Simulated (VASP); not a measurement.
# VSi14C16 (a cell with a defect) in VASP: further runs, part 2 of 2

VASP 6.6.1. Earlier steps stand in the parts before.

## (4) Single point, PBE, collinear spin

INCAR

```
SYSTEM = VSi14C16
PREC     = Accurate       ! precision mode
ENCUT    = 520            ! plane-wave cutoff, eV
EDIFF    = 1E-6           ! SCF threshold, eV
ISMEAR   = -1             ! smearing method
SIGMA    = 0.01           ! smearing width, eV
LREAL    = Auto         
LASPH    = .TRUE.         ! aspherical terms in the spheres
NELM     = 200            ! most SCF steps
ALGO     = Normal         ! electronic algorithm
ISIF     = 2              ! what is computed and relaxed
LWAVE    = .FALSE.        ! write WAVECAR
LCHARG   = .TRUE.         ! write CHGCAR
ISPIN    = 2              ! spin polarisation
MAGMOM   = -0.02 0 0 0 0 0 0 0 0 0 0 0 0 0 0 0.01 0.01 0.03 0.02 0 0.06 0.12 0 0.01 0.34 0.01 0 0.04 0.03 0 0 ! initial moments
LORBIT   = 11             ! projections on sites
NUPDOWN  = 1.0            ! fixed moment
LMAXMIX  = 4              ! l up to which the mixer works
GGA      = PE             ! functional
LELF     = .TRUE.         ! ELF
LVHAR    = .TRUE.       
NELECT   = 135.0        
NBANDS   = 92             ! bands
GGA_COMPAT= .FALSE.
```

KPOINTS

```
regular mesh
0
G
  1 1 1
  0 0 0
```

POSCAR

```
VSi14C16
1.0
   -4.3797049987      4.3797049987     -4.3797049987
    4.3797049987      4.3797049987      4.3797049987
    4.3797049987     -4.3797049987     -4.3797049987
V Si C
1 14 16
Direct
    0.0084959932      0.0086850457      0.7578736172
    0.0066291127      0.2506096845      0.4995953462
    0.0076012181      0.5009629775      0.2513917041
    0.0005226818      0.7487427063     -0.0010187781
    0.2509451236      0.0043267031      0.4992069396
    0.2521104156      0.5032829203      0.0082078088
    0.2522793200      0.7474258969      0.7516115814
    0.5006291971      0.0012063800      0.2521835598
    0.5018690376      0.2528453553      0.0044112916
    0.4935388912      0.4930759032      0.7455135550
    0.4943834660      0.7442139175      0.4960039301
    0.7484296448     -0.0010040188     -0.0025895271
    0.7477361917      0.2517205205      0.7512255282
    0.7508677981      0.5004959535      0.5022404838
    0.7513543563      0.7503502204      0.2499723749
   -0.0309633147     -0.0316011740     -0.0355137264
   -0.0036591875      0.2624934314      0.7519633145
    0.0037227471      0.5023786535      0.5019118298
   -0.0008083183      0.7505084980      0.2493118452
    0.2609516182     -0.0044324166      0.7531212212
    0.2507083572      0.2478234769      0.5231044757
    0.2510393055      0.5214599741      0.2503580451
    0.2518243371      0.7521011036     -0.0000198692
    0.5035030791      0.0023592717      0.5032444973
    0.5299491326      0.2508487784      0.2530490103
    0.5020901183      0.5023960741      0.0034859802
    0.4986014181      0.7466036519      0.7497576619
    0.7518103868     -0.0007179236      0.2497327856
    0.7519619511      0.2515492702      0.0009291216
    0.7479264378      0.4993252685      0.7510520465
    0.7463376559      0.7457290459      0.4946076927
```

Potentials or basis: VASP PAW PBE potentials, release 64 (V_sv, Si, C).

On the command line:

```console
cat potpaw_PBE.64/V_sv/POTCAR potpaw_PBE.64/Si/POTCAR potpaw_PBE.64/C/POTCAR > POTCAR
mpirun -np 1 vasp_gam > vasp.out
```

OUTCAR:

```text
SYSTEM = VSi14C16
   PREC = Accurate
   ENCUT = 520
   EDIFF = 1E-6
   ISMEAR = -1
   LREAL = Auto
   LASPH = .TRUE.
   NELM = 200
   ISIF = 2
   ISPIN = 2
   LORBIT = 11
   NUPDOWN = 1.0
   GGA = PE
   NELECT = 135.0

 ion  position               nearest neighbor table
   1  0.008  0.009  0.758-  16 1.79  20 1.96  17 1.97  31 1.99
   2  0.007  0.251  0.500-  21 1.81  18 1.91  28 1.91  17 1.92  10 3.02   5 3.04   7 3.08   3 3.09
                            15 3.10  12 3.11  14 3.13   8 3.13
   3  0.008  0.501  0.251-  22 1.80  18 1.91  29 1.91  19 1.92  11 3.02   6 3.02   2 3.09   4 3.10
                             7 3.10  13 3.10  12 3.11   5 3.12  15 3.13   9 3.13  14 3.14
   4  0.001  0.749  0.999-  16 1.85  23 1.90  30 1.90  19 1.90  14 3.08  13 3.08   6 3.08   7 3.09
                             8 3.10  15 3.10   3 3.10   5 3.10  12 3.11  10 3.14
   5  0.251  0.004  0.499-  21 1.80  19 1.91  24 1.91  20 1.93  10 3.03   2 3.04   8 3.08  13 3.08
                            15 3.09   4 3.10   3 3.12  11 3.12   9 3.13
   6  0.252  0.503  0.008-  22 1.80  17 1.91  23 1.91  26 1.91   3 3.02  11 3.02   4 3.08   8 3.08
                            15 3.09   9 3.10   7 3.10  10 3.12  13 3.12
   7  0.252  0.747  0.752-  20 1.86  23 1.87  27 1.88  18 1.88  10 3.07  12 3.07   2 3.08  11 3.08
                             4 3.09   3 3.10   8 3.10   6 3.10  14 3.11   9 3.13
   8  0.501  0.001  0.252-  25 1.83  24 1.89  23 1.90  28 1.92   5 3.08   6 3.08  13 3.09  14 3.09
                             9 3.09   4 3.10   7 3.10  11 3.10  15 3.11  12 3.11   2 3.13
   9  0.502  0.253  0.004-  25 1.83  26 1.89  20 1.90  29 1.91  15 3.08  14 3.08  13 3.09  10 3.09
                             8 3.09   6 3.10  12 3.10   5 3.13   7 3.13   3 3.13
[... 455 lines left out ...]
 POSITION                                       TOTAL-FORCE (eV/Angst)
 -----------------------------------------------------------------------------------
      3.32009     -3.24401     -3.31843         0.061223      0.355983     -0.012175
      3.25664     -1.06145     -1.11952        -0.408323      0.115569     -0.074943
      3.26180      1.12634      1.05976         0.053415     -0.217018      0.061215
      7.65223     -1.09368     -1.09826        -0.201181      0.076310      0.126313
      1.10626     -1.06836     -3.26650         0.116994      0.073774      0.268337
      1.13601      3.27245      1.06411         0.037590     -0.063953     -0.343728
[... 23 lines left out ...]
      2.20059      2.17321     -4.37819         0.021920      0.433645     -0.011672
      2.16357      4.36858     -2.16890         0.100164     -0.170290      0.013382
 -----------------------------------------------------------------------------------
    total drift:                               -0.020793     -0.002049      0.029083

  FREE ENERGIE OF THE ION-ELECTRON SYSTEM (eV)
  ---------------------------------------------------
  free  energy   TOTEN  =      -211.8390281398 eV

  energy  without entropy=     -211.8378670446  energy(sigma->0) =     -211.83844759

 total charge

# of ion       s       p       d       tot
------------------------------------------
    1        2.385   6.278   3.316  11.979
    2        0.708   0.983   0.000   1.691
    3        0.711   0.987   0.000   1.699
    4        0.708   0.984   0.000   1.692
    5        0.709   0.984   0.000   1.693
    6        0.707   0.988   0.000   1.695
[... 23 lines left out ...]
   30        0.832   1.726   0.000   2.558
   31        0.848   1.686   0.000   2.533
--------------------------------------------------
tot         25.797  47.443   3.316  76.556

 magnetization (x)

# of ion       s       p       d       tot
------------------------------------------
    1       -0.001   0.002  -0.031  -0.030
    2       -0.000  -0.001   0.000  -0.002
    3       -0.001   0.000   0.000  -0.001
    4       -0.000  -0.001   0.000  -0.001
    5       -0.001  -0.000   0.000  -0.001
    6       -0.001  -0.002   0.000  -0.002
[... 23 lines left out ...]
   30        0.000   0.002   0.000   0.002
   31        0.000   0.004   0.000   0.004
--------------------------------------------------
tot          0.028   0.538  -0.031   0.536
```

OSZICAR:

```text
N       E                     dE             d eps       ncg     rms          rms(c)
DAV:   1     0.108782316885E+04    0.10878E+04   -0.71235E+04   392   0.141E+03
DAV:   2    -0.115194595343E+03   -0.12030E+04   -0.11219E+04   512   0.311E+02
[... 11 lines left out ...]
DAV:  14    -0.211838695086E+03    0.14944E-02   -0.17355E-02   472   0.278E-01    0.248E-01
DAV:  15    -0.211839332892E+03   -0.63781E-03   -0.54545E-03   456   0.131E-01    0.230E-01
DAV:  16    -0.211838979619E+03    0.35327E-03   -0.23960E-03   496   0.965E-02    0.760E-02
DAV:  17    -0.211839028463E+03   -0.48844E-04   -0.47857E-04   432   0.533E-02    0.310E-02
DAV:  18    -0.211839027801E+03    0.66231E-06   -0.50319E-05   432   0.204E-02    0.160E-02
DAV:  19    -0.211839028140E+03   -0.33897E-06   -0.98580E-06   440   0.115E-02
   1 F= -.21183903E+03 E0= -.21183845E+03  d E =-.116110E-02  mag=     1.0000
```

stdout:

```text
POSCAR found type information on POSCAR V SiC
 POSCAR found :  3 types and      31 ions
 scaLAPACK will be used
 LDA part: xc-table for (Slater+PW92), standard interpolation
 POSCAR, INCAR and KPOINTS ok, starting setup
 FFT: planning ... GRIDC
 FFT: planning ... GRID_SOFT
 FFT: planning ... GRID
 WAVECAR not read
 entering main loop
 the old and the new charge density differ
 old charge density:   133.00000 new  135.00000
    0.475E+01
```

It took 4.8 min on 1 thread of Intel Xeon 8481C, shared host; peak memory 0.55 GiB.

What came out:

```
Free energy                                           : -211.8390 eV
Largest force                                         : 0.517 eV/Å
Net moment                                            : 1.00 μB per cell
Site moments                                          : V -0.03; Si -0.00, +0.00, -0.01 (each value once); C +0.01, +0.02, +0.06, +0.10, +0.00, +0.29, +0.03 (each value once) μB
Valence electrons inside the program's atomic spheres : V 11.98; Si 1.69, 1.70, 1.73, 1.71, 1.72 (each value once); C 2.53, 2.55, 2.54, 2.57, 2.56, 2.52 (each value once)
```

Forces on the atoms (eV/Å):
```
V    0.061  0.356 -0.012
Si  -0.408  0.116 -0.075
Si   0.053 -0.217  0.061
Si  -0.201  0.076  0.126
Si   0.117  0.074  0.268
Si   0.038 -0.064 -0.344
Si   0.190 -0.201  0.099
Si  -0.037 -0.082 -0.069
Si   0.166 -0.092 -0.065
Si   0.044 -0.173 -0.033
Si   0.112  0.255 -0.076
Si  -0.068  0.040  0.122
Si  -0.090 -0.261 -0.062
Si  -0.003  0.135 -0.206
Si   0.047  0.117 -0.106
C    0.002 -0.251  0.106
C   -0.090 -0.228 -0.265
C    0.005 -0.134  0.080
C    0.120  0.265 -0.098
C    0.205 -0.033  0.025
C   -0.089 -0.360  0.264
C   -0.358  0.349 -0.129
C    0.119 -0.123  0.179
C    0.127 -0.214  0.111
C   -0.010  0.161  0.188
C   -0.100 -0.197  0.090
C   -0.055  0.352 -0.082
C    0.077  0.094  0.042
C   -0.095 -0.023 -0.142
C    0.022  0.434 -0.012
C    0.100 -0.170  0.013
```

Caveat: the k points lie up to 1.01 Å⁻¹ apart, too coarse for converged energies, forces and pressures; the cell carries a net charge on a neutralising background, which shifts energy and pressure; the total moment is fixed, so each spin has its own Fermi level and the state may be an excited one.
